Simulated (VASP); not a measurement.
## CsGeBr3 (strained database structure): one PBE single-point calculation in two programs

```cif
data_structure
_symmetry_space_group_name_H-M 'P 1'
_symmetry_Int_Tables_number 1
_cell_length_a 5.9662
_cell_length_b 5.9662
_cell_length_c 5.7114
_cell_angle_alpha 91.763
_cell_angle_beta 91.763
_cell_angle_gamma 88.321
_cell_volume 203.02
loop_
_atom_site_label
_atom_site_type_symbol
_atom_site_fract_x
_atom_site_fract_y
_atom_site_fract_z
_atom_site_occupancy
Cs1 Cs 0.89332 0.89332 0.60133 1
Ge1 Ge 0.36214 0.36214 0.12886 1
Br1 Br 0.40122 0.40122 0.56826 1
Br2 Br 0.39132 0.93781 0.10433 1
Br3 Br 0.93781 0.39132 0.10433 1
```

Datasets and cutoffs are each program's own. VASP's cell holds 44 valence electrons and the unnamed code's 44. The unnamed code's stress includes a Pulay correction; VASP's doesn't.

Cutoffs: 520 eV in VASP, 420 eV in the unnamed code. k meshes: 4×4×4 and 4×4×4.

|  | VASP | unnamed code |
| --- | --- | --- |
| gap between bands v and c | 1.77 eV | 1.79 eV |
| least direct gap | 1.77 eV | 1.79 eV |
| pressure | 0.1 GPa | 0.1 GPa |
| largest force | 0.24 eV/Å | 0.22 eV/Å |

Band v is the last that the valence electrons fill when counted band by band, and c is the next. Levels in eV from the top of v, the unnamed code:

```
point    v−1      v     c   c+1
    Γ  -1.86  -1.75  3.20  4.23
    T  -1.53   0.00  1.79  2.01
  H_2  -1.53  -0.02  1.80  2.03
  H_0  -1.53  -0.02  1.80  2.03
    L  -1.92  -1.38  2.65  4.46
  S_0  -1.54  -0.50  2.19  2.43
  S_2  -1.64  -0.83  2.25  2.49
    F  -1.63  -0.83  2.25  2.49
```

VASP:

```json
{"point": "Γ", "v−1": "-1.87", "v": "-1.76", "c": "3.19", "c+1": "4.21"}
{"point": "T", "v−1": "-1.53", "v": "0.00", "c": "1.77", "c+1": "2.00"}
{"point": "H_2", "v−1": "-1.54", "v": "-0.02", "c": "1.79", "c+1": "2.02"}
{"point": "H_0", "v−1": "-1.54", "v": "-0.02", "c": "1.79", "c+1": "2.02"}
{"point": "L", "v−1": "-1.93", "v": "-1.38", "c": "2.64", "c+1": "4.45"}
{"point": "S_0", "v−1": "-1.55", "v": "-0.51", "c": "2.17", "c+1": "2.43"}
{"point": "S_2", "v−1": "-1.65", "v": "-0.83", "c": "2.24", "c+1": "2.49"}
{"point": "F", "v−1": "-1.65", "v": "-0.83", "c": "2.23", "c+1": "2.48"}
```

Forces (eV/Å), VASP:

```tsv
atom	Fx	Fy	Fz
Cs	-0.005	0.000	0.003
Ge	0.181	0.000	-0.160
Br	0.037	0.000	0.197
Br	-0.106	-0.138	-0.020
Br	-0.106	0.138	-0.020
```

unnamed code:

```tsv
atom	Fx	Fy	Fz
Cs	-0.005	0.000	0.002
Ge	0.165	0.000	-0.147
Br	0.037	0.000	0.185
Br	-0.099	-0.130	-0.020
Br	-0.099	0.130	-0.020
```

Timing: the PBE single point behind this (5 atoms in its input) took 2 min (wall time) on one MPI rank of Intel Xeon Platinum 8488C. Launch command: `mpirun -np 1 vasp_std`. The host was shared with other jobs.
